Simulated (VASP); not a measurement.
# A VASP study of NbB2 (LDA): structure first, properties next, part 2 of 4

What structure and properties does LDA give NbB2, and how near are they to the measured ones? The start is a cell from a database of measured crystal structures.

VASP 6.6.1; LDA; plane waves and PAW (Nb_sv, B).

Still holding for the runs below: This run has no spin polarisation. Its electron count is odd, so without a moment it is a metal by construction.

So far. Step 2 (Full relaxation (LDA)): It ends with forces that vanish by symmetry and a pressure of 0.08 GPa. The volume lies -1.7 % from that of the database's start, which holds the thermal and zero-point expansion of its experiment. Step 3 (Second relaxation): It ends with forces that vanish by symmetry and a pressure of 0.07 GPa. The volume moved by under 0.01 %: the run met its threshold at the first step. The relaxed cell has a = 3.075, c = 3.272 Å (conventional setting).

The database entry behind the starting cell differs from later determinations by our own check (an axis about 1.2 % long against later determinations), so it need not match the best structure at ambient conditions.

**4. Density, ELF and potential (LDA)**

The relaxed cell gets a fresh self-consistent run, on a basis set for its own volume, to fix the density and to check the remaining stress.

Input file INCAR:

```
SYSTEM = NbB2
PREC = Accurate
ENCUT = 420
EDIFF = 1E-06
NELM = 100
ISMEAR = 0
SIGMA = 0.05
LREAL = .FALSE.
ALGO = Normal
GGA = CA
NBANDS = 15
LORBIT = 11
LWAVE = .FALSE.
LCHARG = .TRUE.
ISIF = 2
LELF = .TRUE.
LVHAR = .TRUE.
```

Input file POSCAR:

```
NbB2
1.0
    3.0749110978      0.0000000000      0.0000000000
   -1.5374555489      2.6629511251      0.0000000000
    0.0000000000      0.0000000000      3.2721003933
Nb B
1 2
Direct
    0.0000000000      0.0000000000      0.0000000000
    0.3333333333      0.6666666667      0.5000000000
    0.6666666667      0.3333333333      0.5000000000
```

Input file KPOINTS:

```
Automatic mesh
0
Gamma
10 10 8
0 0 0
```

Potentials, in the order of the species: Nb_sv and B (LDA family, release 64).

Command:

```console
$ mpirun -np 2 vasp_std
```

The program printed:

```text
[banner, memory and clock lines left out]
running    2 mpi-ranks, on    1 nodes
 distrk:  each k-point on    2 cores,    1 groups
 distr:  one band on    1 cores,    2 groups

 POSCAR found type information on POSCAR NbB
 POSCAR found :  2 types and       3 ions
 LDA part: xc-table for (Slater(with rela. corr.)+CA(PZ))
 , standard interpolation
|                                                                             |
|           W    W    AA    RRRRR   N    N  II  N    N   GGGG   !!!           |
|           W    W   A  A   R    R  NN   N  II  NN   N  G    G  !!!           |
|           W    W  A    A  R    R  N N  N  II  N N  N  G       !!!           |
|           W WW W  AAAAAA  RRRRR   N  N N  II  N  N N  G  GGG   !            |
|           WW  WW  A    A  R   R   N   NN  II  N   NN  G    G                |
|           W    W  A    A  R    R  N    N  II  N    N   GGGG   !!!           |
|                                                                             |
|     The number of bands has been changed from the values supplied in        |
|     The orbitals not found in the WAVECAR file will be initialized with     |
|     random numbers, which is usually adequate. For correlated               |
|     calculations, however, you should redo the groundstate calculation.     |
|     I found NBANDS = 15. Now, NBANDS = 16.                                  |
|                                                                             |

 POSCAR, INCAR and KPOINTS ok, starting setup
 FFT: planning ... GRIDC
 FFT: planning ... GRID_SOFT
 FFT: planning ... GRID
 WAVECAR not read
 entering main loop
       N       E                     dE             d eps       ncg     rms          rms(c)
DAV:   1     0.120184587495E+03    0.12018E+03   -0.88743E+03  2248   0.101E+03
DAV:   2    -0.269321225675E+02   -0.14712E+03   -0.14284E+03  2864   0.370E+02
DAV:   3    -0.318636543050E+02   -0.49315E+01   -0.48231E+01  3464   0.588E+01
DAV:   4    -0.320351020983E+02   -0.17145E+00   -0.17133E+00  2824   0.100E+01
DAV:   5    -0.320423387990E+02   -0.72367E-02   -0.72353E-02  3728   0.183E+00    0.123E+01
DAV:   6    -0.285431729145E+02    0.34992E+01   -0.13134E+01  3696   0.273E+01    0.286E+00
DAV:   7    -0.285548800974E+02   -0.11707E-01   -0.42445E-01  2640   0.572E+00    0.203E+00
DAV:   8    -0.285515204369E+02    0.33597E-02   -0.67338E-02  4120   0.216E+00    0.327E-01
DAV:   9    -0.285508603276E+02    0.66011E-03   -0.44516E-03  3224   0.645E-01    0.119E-01
DAV:  10    -0.285507522795E+02    0.10805E-03   -0.72043E-04  3096   0.254E-01    0.253E-02
DAV:  11    -0.285507407113E+02    0.11568E-04   -0.57485E-05  3296   0.794E-02    0.138E-02
DAV:  12    -0.285507402950E+02    0.41626E-06   -0.17648E-06  2408   0.119E-02
   1 F= -.28550740E+02 E0= -.28549509E+02  d E =-.246354E-02
```

It took 6 s on 2 MPI ranks of Intel Xeon 6975P-C (Granite Rapids), shared host; peak memory 0.23 GiB; 11 s of CPU time.

OUTCAR, selected parts (step 4):

```text
The static configuration has the point symmetry D_6h.

 Found     70 irreducible k-points:

   k-points           NKPTS =     70   k-points in BZ     NKDIM =     70   number of bands    NBANDS=     16

   NELECT =      19.0000    total number of electrons

 E-fermi :  12.8983

 k-point     3 :       0.2000   -0.0000    0.0000
  band No.  band energies     occupation
    ...
      5      -0.5734      2.00000
      6       6.8564      2.00000
      7       8.6621      2.00000
      8       8.7896      2.00000
      9       8.9632      2.00000
     10      13.8870      0.00000
     11      14.0280      0.00000
     12      14.7881      0.00000
     13      15.5851      0.00000
     14      18.9926      0.00000
    ...

 k-point     4 :       0.3000    0.0000    0.0000
  band No.  band energies     occupation
    ...
      5       0.3224      2.00000
      6       5.5336      2.00000
      7       8.1683      2.00000
      8       8.7050      2.00000
      9       8.9002      2.00000
     10      13.5941      0.00000
     11      14.0969      0.00000
     12      14.8554      0.00000
     13      15.5016      0.00000
     14      19.3219      0.00000
    ...

  Total        0.0085041      0.0085041      0.0148224      0.0000000      0.0000000     -0.0000000
  in kB        0.5085302      0.5085302      0.8863511      0.0000000      0.0000000     -0.0000000
  external PRESSURE =       0.6344705 kB  Pullay stress =       0.0000000 kB

 POSITION                                       TOTAL-FORCE (eV/Angst)
 -----------------------------------------------------------------------------------
      0.00000      0.00000      0.00000         0.000000      0.000000     -0.000000
     -0.00000      1.77530      1.63605        -0.000000      0.000000     -0.000000
      1.53746      0.88765      1.63605         0.000000      0.000000      0.000000
 -----------------------------------------------------------------------------------
    total drift:                               -0.000000      0.000000      0.000000

  FREE ENERGIE OF THE ION-ELECTRON SYSTEM (eV)
  ---------------------------------------------------
  free  energy   TOTEN  =       -28.5507402950 eV

  energy  without entropy=      -28.5482767595  energy(sigma->0) =      -28.54950853

[... 11 parts as in an earlier step ...]

[... 2 further parts left out ...]
```

This step gave:

- SCF cycles: 12
- bands: 16
- pressure: 0.06345 GPa

Valence electrons inside each PAW sphere by angular momentum. Sphere charges, by row:

```csv
atom,s (e),p (e),d (e),tot (e)
Nb1,2.157,6.066,2.626,10.85
B2,0.669,1.337,0,2.006
B3,0.669,1.337,0,2.006
```

ELF in the ab plane at fractional z = 0.500, with atoms of B within 0.2 Å of it. It is the smooth field of the valence electrons, not physical close to the nuclei.

Values, 16 rows by 16 columns:
```
0.20 0.23 0.31 0.43 0.57 0.69 0.76 0.80 0.80 0.76 0.69 0.57 0.43 0.31 0.23 0.20
0.25 0.31 0.41 0.52 0.60 0.64 0.65 0.65 0.65 0.64 0.60 0.52 0.41 0.31 0.25 0.23
0.35 0.43 0.52 0.56 0.52 0.42 0.33 0.33 0.42 0.52 0.55 0.52 0.43 0.35 0.31 0.31
0.50 0.57 0.60 0.52 0.31 0.11 0.05 0.11 0.31 0.52 0.60 0.57 0.49 0.43 0.41 0.43
0.65 0.69 0.64 0.42 0.11 0.01 0.01 0.11 0.42 0.64 0.69 0.65 0.57 0.52 0.52 0.57
0.76 0.76 0.65 0.33 0.05 0.01 0.05 0.33 0.65 0.76 0.76 0.69 0.60 0.55 0.60 0.69
0.82 0.80 0.65 0.33 0.11 0.11 0.33 0.65 0.80 0.82 0.76 0.64 0.52 0.52 0.64 0.76
0.84 0.80 0.65 0.42 0.31 0.42 0.65 0.80 0.84 0.80 0.65 0.42 0.31 0.42 0.65 0.80
0.82 0.76 0.64 0.52 0.52 0.64 0.76 0.82 0.80 0.65 0.33 0.11 0.11 0.33 0.65 0.80
0.76 0.69 0.60 0.55 0.60 0.69 0.76 0.76 0.65 0.33 0.05 0.01 0.05 0.33 0.65 0.76
0.65 0.57 0.52 0.52 0.57 0.65 0.69 0.64 0.42 0.11 0.01 0.01 0.11 0.42 0.64 0.69
0.50 0.43 0.41 0.43 0.49 0.57 0.60 0.52 0.31 0.11 0.05 0.11 0.31 0.52 0.60 0.57
0.35 0.31 0.31 0.35 0.43 0.52 0.55 0.52 0.42 0.33 0.33 0.42 0.52 0.56 0.52 0.43
0.25 0.23 0.25 0.31 0.41 0.52 0.60 0.64 0.65 0.65 0.65 0.64 0.60 0.52 0.41 0.31
0.20 0.20 0.23 0.31 0.43 0.57 0.69 0.76 0.80 0.80 0.76 0.69 0.57 0.43 0.31 0.23
0.18 0.20 0.25 0.35 0.50 0.65 0.76 0.82 0.84 0.82 0.76 0.65 0.50 0.35 0.25 0.20
```
Columns run along a (3.1 Å), rows up along b (3.1 Å). Atoms in or near the plane, at fractional coordinates: B at (0.33, 0.67), B at (0.67, 0.33).

Valence density in the ab plane at fractional z = 0.500, with atoms of B within 0.2 Å of it. It is the smooth field of the valence electrons, not physical close to the nuclei.

Values in e/Å³, 16 rows by 16 columns:
```
0.21 0.23 0.27 0.33 0.43 0.56 0.69 0.78 0.78 0.69 0.56 0.43 0.33 0.27 0.23 0.21
0.24 0.27 0.32 0.41 0.53 0.67 0.78 0.82 0.78 0.67 0.53 0.41 0.32 0.27 0.24 0.23
0.29 0.33 0.41 0.52 0.65 0.74 0.76 0.76 0.74 0.65 0.52 0.41 0.33 0.29 0.27 0.27
0.37 0.43 0.53 0.65 0.71 0.65 0.58 0.65 0.71 0.65 0.53 0.43 0.37 0.33 0.32 0.33
0.48 0.56 0.67 0.74 0.65 0.45 0.45 0.65 0.74 0.67 0.56 0.48 0.43 0.41 0.41 0.43
0.61 0.69 0.78 0.76 0.58 0.45 0.58 0.76 0.78 0.69 0.61 0.56 0.53 0.52 0.53 0.56
0.72 0.78 0.82 0.76 0.65 0.65 0.76 0.82 0.78 0.72 0.69 0.67 0.65 0.65 0.67 0.69
0.77 0.78 0.78 0.74 0.71 0.74 0.78 0.78 0.77 0.78 0.78 0.74 0.71 0.74 0.78 0.78
0.72 0.69 0.67 0.65 0.65 0.67 0.69 0.72 0.78 0.82 0.76 0.65 0.65 0.76 0.82 0.78
0.61 0.56 0.53 0.52 0.53 0.56 0.61 0.69 0.78 0.76 0.58 0.45 0.58 0.76 0.78 0.69
0.48 0.43 0.41 0.41 0.43 0.48 0.56 0.67 0.74 0.65 0.45 0.45 0.65 0.74 0.67 0.56
0.37 0.33 0.32 0.33 0.37 0.43 0.53 0.65 0.71 0.65 0.58 0.65 0.71 0.65 0.53 0.43
0.29 0.27 0.27 0.29 0.33 0.41 0.52 0.65 0.74 0.76 0.76 0.74 0.65 0.52 0.41 0.33
0.24 0.23 0.24 0.27 0.32 0.41 0.53 0.67 0.78 0.82 0.78 0.67 0.53 0.41 0.32 0.27
0.21 0.21 0.23 0.27 0.33 0.43 0.56 0.69 0.78 0.78 0.69 0.56 0.43 0.33 0.27 0.23
0.21 0.21 0.24 0.29 0.37 0.48 0.61 0.72 0.77 0.72 0.61 0.48 0.37 0.29 0.24 0.21
```
Columns run along a (3.1 Å), rows up along b (3.1 Å). Atoms in or near the plane, at fractional coordinates: B at (0.33, 0.67), B at (0.67, 0.33).

Electrostatic potential energy in the ab plane at fractional z = 0.500, with atoms of B within 0.2 Å of it. With pseudopotentials it is smooth inside the atoms' cores, unlike the true potential.

Ten even steps from '_' (-34 eV) to '@' (-1 eV):
```
@@@@@@@@@@%%##****##%%@@@@@@@@@@
@@@@@@@@%%++::..::++%%@@@@@@@@@@
@@@@@@##--________--##@@@@@@@@@@
@@@@%%--__--**--__--%%@@@@@@@@@@
@@%%++__--@@@@--__++%%@@@@@@@@@@
%%##::__**@@**__::##%%%%%%##%%%%
%%**..__----__..**%%##++----++##
%%**::______::**%%**::______::**
%%##++----++##%%**..__----__..**
%%%%%%##%%%%%%##::__**@@**__::##
@@@@@@@@@@@@%%++__--@@@@--__++%%
@@@@@@@@@@@@%%--__--**--__--%%@@
@@@@@@@@@@@@##--________--##@@@@
@@@@@@@@@@@@%%++::..::++%%@@@@@@
@@@@@@@@@@@@%%##****##%%@@@@@@@@
@@@@@@@@@@@@%%%%%%%%%%@@@@@@@@@@
```
Columns run along a (3.1 Å; values clipped at the 3rd and 97th percentile), rows up along b (3.1 Å). Atoms in or near the plane, at fractional coordinates: B at (0.33, 0.67), B at (0.67, 0.33).

In this run the pressure is 0.06 GPa, small enough to go on.

**5. Bands along the symmetry lines (LDA)**

The mesh alone shows little of the dispersion and can miss band extrema, so KPOINTS_OPT adds a path through the symmetry points after the self-consistent cycle.

Input file INCAR:

```
SYSTEM = NbB2
PREC = Accurate
ENCUT = 420
EDIFF = 1E-06
NELM = 100
ISMEAR = 0
SIGMA = 0.05
LREAL = .FALSE.
ALGO = Normal
GGA = CA
NBANDS = 22
LORBIT = 11
LWAVE = .FALSE.
LCHARG = .FALSE.
KPAR = 2
```

POSCAR is that of step 4.

KPOINTS is that of step 4.

Input file KPOINTS_OPT:

```
Line mode
16
Line-mode
Reciprocal
  0.00000000   0.00000000   0.00000000 GAMMA
  0.50000000   0.00000000   0.00000000 M

  0.50000000   0.00000000   0.00000000 M
  0.33333333   0.33333333   0.00000000 K

  0.33333333   0.33333333   0.00000000 K
  0.00000000   0.00000000   0.00000000 GAMMA

  0.00000000   0.00000000   0.00000000 GAMMA
  0.00000000   0.00000000   0.50000000 A

  0.00000000   0.00000000   0.50000000 A
  0.50000000   0.00000000   0.50000000 L

  0.50000000   0.00000000   0.50000000 L
  0.33333333   0.33333333   0.50000000 H

  0.33333333   0.33333333   0.50000000 H
  0.00000000   0.00000000   0.50000000 A

  0.50000000   0.00000000   0.50000000 L
  0.50000000   0.00000000   0.00000000 M

  0.33333333   0.33333333   0.00000000 K
  0.33333333   0.33333333   0.50000000 H
```

Command:

```console
$ mpirun -np 2 vasp_std
```

The program printed:

```text
[... set-up lines as in an earlier step ...]
 entering main loop
       N       E                     dE             d eps       ncg     rms          rms(c)
DAV:   1     0.124280454297E+03    0.12428E+03   -0.82285E+03  3080   0.734E+02
DAV:   2    -0.269580848385E+02   -0.15124E+03   -0.14442E+03  3528   0.284E+02
DAV:   3    -0.319349126074E+02   -0.49768E+01   -0.48930E+01  4554   0.496E+01
DAV:   4    -0.320392976086E+02   -0.10439E+00   -0.10411E+00  3956   0.590E+00
DAV:   5    -0.320425156338E+02   -0.32180E-02   -0.32177E-02  4542   0.989E-01    0.123E+01
DAV:   6    -0.285564617518E+02    0.34861E+01   -0.86036E+00  4782   0.198E+01    0.287E+00
DAV:   7    -0.285573114564E+02   -0.84970E-03   -0.29598E-01  3846   0.395E+00    0.210E+00
DAV:   8    -0.285510466574E+02    0.62648E-02   -0.31775E-02  5522   0.125E+00    0.254E-01
DAV:   9    -0.285507791813E+02    0.26748E-03   -0.14862E-03  3942   0.292E-01    0.981E-02
DAV:  10    -0.285507449886E+02    0.34193E-04   -0.22775E-04  4106   0.109E-01    0.208E-02
DAV:  11    -0.285507410741E+02    0.39146E-05   -0.94013E-06  4270   0.303E-02    0.153E-02
DAV:  12    -0.285507403289E+02    0.74513E-06   -0.63110E-07  2990   0.598E-03
   1 F= -.28550740E+02 E0= -.28549509E+02  d E =-.246336E-02
 Start KPOINTS_OPT (optional k-point list driver)
k-point batch [1-70\144]
       N       E                     dE             ncg
DAV:   1     0.225900791803E+04   -0.25722E+05     3088
DAV:   2    -0.836144383835E+04   -0.10620E+05     3466
DAV:   3    -0.872151513111E+04   -0.36007E+03     4492
DAV:   4    -0.872964997919E+04   -0.81348E+01     3890
DAV:   5    -0.872997922080E+04   -0.32924E+00     4352
DAV:   6    -0.872998346167E+04   -0.42409E-02     3922
DAV:   7    -0.872998354573E+04   -0.84053E-04     4150
DAV:   8    -0.872998354664E+04   -0.90876E-06     2610
[...]
k-point batch [141-144\144]
       N       E                     dE             ncg
DAV:   1     0.477513089469E+05   -0.31945E+04      176
DAV:   2     0.471978770272E+05   -0.55343E+03      202
DAV:   3     0.471820514224E+05   -0.15826E+02      282
DAV:   4     0.471817216750E+05   -0.32975E+00      226
DAV:   5     0.471817160851E+05   -0.55899E-02      256
DAV:   6     0.471817160212E+05   -0.63896E-04      248
DAV:   7     0.471817160207E+05   -0.44757E-06      248
```

The job ended after 11 s (2 MPI ranks; peak memory 0.3 GiB; 20 s of CPU time).

From OUTCAR (step 5):

```text
   k-points           NKPTS =     70   k-points in BZ     NKDIM =     70   number of bands    NBANDS=     22

   NELECT =      19.0000    total number of electrons

 E-fermi :  12.8983

 k-point     1 :       0.0000    0.0000    0.0000
  band No.  band energies     occupation
    ...
      5      -1.3763      2.00000
      6       8.4736      2.00000
      7       8.4736      2.00000
      8       8.5253      2.00000
      9       9.8342      2.00000
     10      14.2472      0.00000
     11      14.2472      0.00000
     12      16.1967      0.00000
     13      16.1967      0.00000
     14      17.2832      0.00000
    ...

  Total        0.0081788      0.0081788      0.0151207      0.0000000      0.0000000     -0.0000000
  in kB        0.4890794      0.4890794      0.9041921      0.0000000      0.0000000     -0.0000000
  external PRESSURE =       0.6274503 kB  Pullay stress =       0.0000000 kB

 POSITION                                       TOTAL-FORCE (eV/Angst)
 -----------------------------------------------------------------------------------
      0.00000      0.00000      0.00000        -0.000000      0.000000      0.000000
     -0.00000      1.77530      1.63605        -0.000000     -0.000000      0.000000
      1.53746      0.88765      1.63605         0.000000      0.000000      0.000000
 -----------------------------------------------------------------------------------
    total drift:                               -0.000000      0.000000      0.000000

  FREE ENERGIE OF THE ION-ELECTRON SYSTEM (eV)
  ---------------------------------------------------
  free  energy   TOTEN  =       -28.5507403289 eV

  energy  without entropy=      -28.5482769690  energy(sigma->0) =      -28.54950865

[... 8 parts as in an earlier step ...]

[... 8 further parts left out ...]
```

Spin-orbit coupling is off here; it would split degenerate levels.

This step gave:

```yaml
bands: 22
pressure: 0.06275 GPa
```

Electronic bands along the path, in eV, zero at the Fermi level; # counts the bands kept:

```
          point      #1     #2     #3     #4     #5     #6     #7    #8
              Γ   -4.42  -4.42  -4.37  -3.06   1.35   1.35   3.30  3.30
0.47 of the way   -6.47  -4.33  -4.21  -3.90   0.89   1.00   1.84  2.79
              M   -9.67  -5.27  -4.56  -4.27   0.40   1.82   2.68  3.32
0.47 of the way   -9.54  -6.43  -4.95  -2.41  -1.72   1.54   2.65  4.48
              K   -9.05  -8.60  -3.81  -3.81   0.08   0.08   1.10  7.55
0.47 of the way   -7.12  -5.47  -4.63  -2.78  -0.44   0.12   2.67  4.72
              Γ   -4.42  -4.42  -4.37  -3.06   1.35   1.35   3.30  3.30
0.47 of the way   -6.40  -3.80  -3.80  -1.29  -0.60  -0.60   1.62  1.62
              A   -8.65  -2.00  -2.00  -1.82  -1.82  -1.18  -1.18  0.78
0.53 of the way   -6.84  -6.32  -5.37  -3.45   0.67   1.55   1.77  3.01
              L   -8.09  -6.38  -5.91  -3.32   2.32   3.08   3.80  5.28
0.47 of the way   -8.82  -6.21  -5.37  -3.67   2.35   3.68   4.17  5.39
              H  -10.20  -6.15  -4.33  -4.33   2.37   4.94   4.94  5.31
0.53 of the way   -6.73  -6.50  -5.32  -3.58   0.70   1.64   1.97  3.00
              A   -8.65  -2.00  -2.00  -1.82  -1.82  -1.18  -1.18  0.78
      jump to L   -8.09  -6.38  -5.91  -3.32   2.32   3.08   3.80  5.28
0.47 of the way   -9.50  -5.64  -4.74  -4.06   0.61   2.89   2.93  4.70
              M   -9.67  -5.27  -4.56  -4.27   0.40   1.82   2.68  3.32
      jump to K   -9.05  -8.60  -3.81  -3.81   0.08   0.08   1.10  7.55
0.47 of the way   -9.60  -7.61  -4.18  -4.18   1.60   2.03   2.03  6.55
              H  -10.20  -6.15  -4.33  -4.33   2.37   4.94   4.94  5.31
```

Of the projections kept (Nb, B), the largest for each band there; the rest of the weight can lie on other orbitals:

| point | #1 | #2 | #3 | #4 | #5 | #6 | #7 | #8 |
| --- | --- | --- | --- | --- | --- | --- | --- | --- |
| Γ | B 0.54 | B 0.54 | Nb 0.99 | B 0.86 | Nb 1.00 | Nb 1.00 | Nb 0.58 | Nb 0.58 |
| M | B 0.88 | Nb 0.60 | Nb 0.89 | B 0.95 | Nb 1.00 | B 0.94 | Nb 0.96 | Nb 0.85 |
| K | B 0.83 | B 0.69 | Nb 0.64 | Nb 0.64 | Nb 0.79 | Nb 0.79 | Nb 0.83 | Nb 0.55 |
| Γ | B 0.54 | B 0.54 | Nb 0.99 | B 0.86 | Nb 1.00 | Nb 1.00 | Nb 0.58 | Nb 0.58 |
| A | B 0.53 | B 1.00 | B 1.00 | Nb 0.81 | Nb 0.81 | Nb 1.00 | Nb 1.00 | Nb 0.89 |
| L | B 0.90 | B 0.65 | Nb 0.73 | B 0.71 | Nb 0.97 | Nb 1.00 | B 0.88 | Nb 0.71 |

There is no gap at this level.

[end of part 2 of 4]

[Lines on the potential files, build, host, timing and source positions are cut from VASP's logs without a mark.]

[Logs are printed without paths, hosts, clocks, repeated set-up lines and the standing remarks that a program may print on its own settings, such as how far it seeks lower states.]

[Hosts, paths, dates, database ids (printed as entryN), source tags and the programs' standing remarks are cut or masked in the printed files.]

[A measured line is paired with the nearest computed mode of its activity, which favours agreement.]

[In band tables of VASP the shares of atoms and orbitals are scaled to a sum of 1 inside the atoms' spheres.]
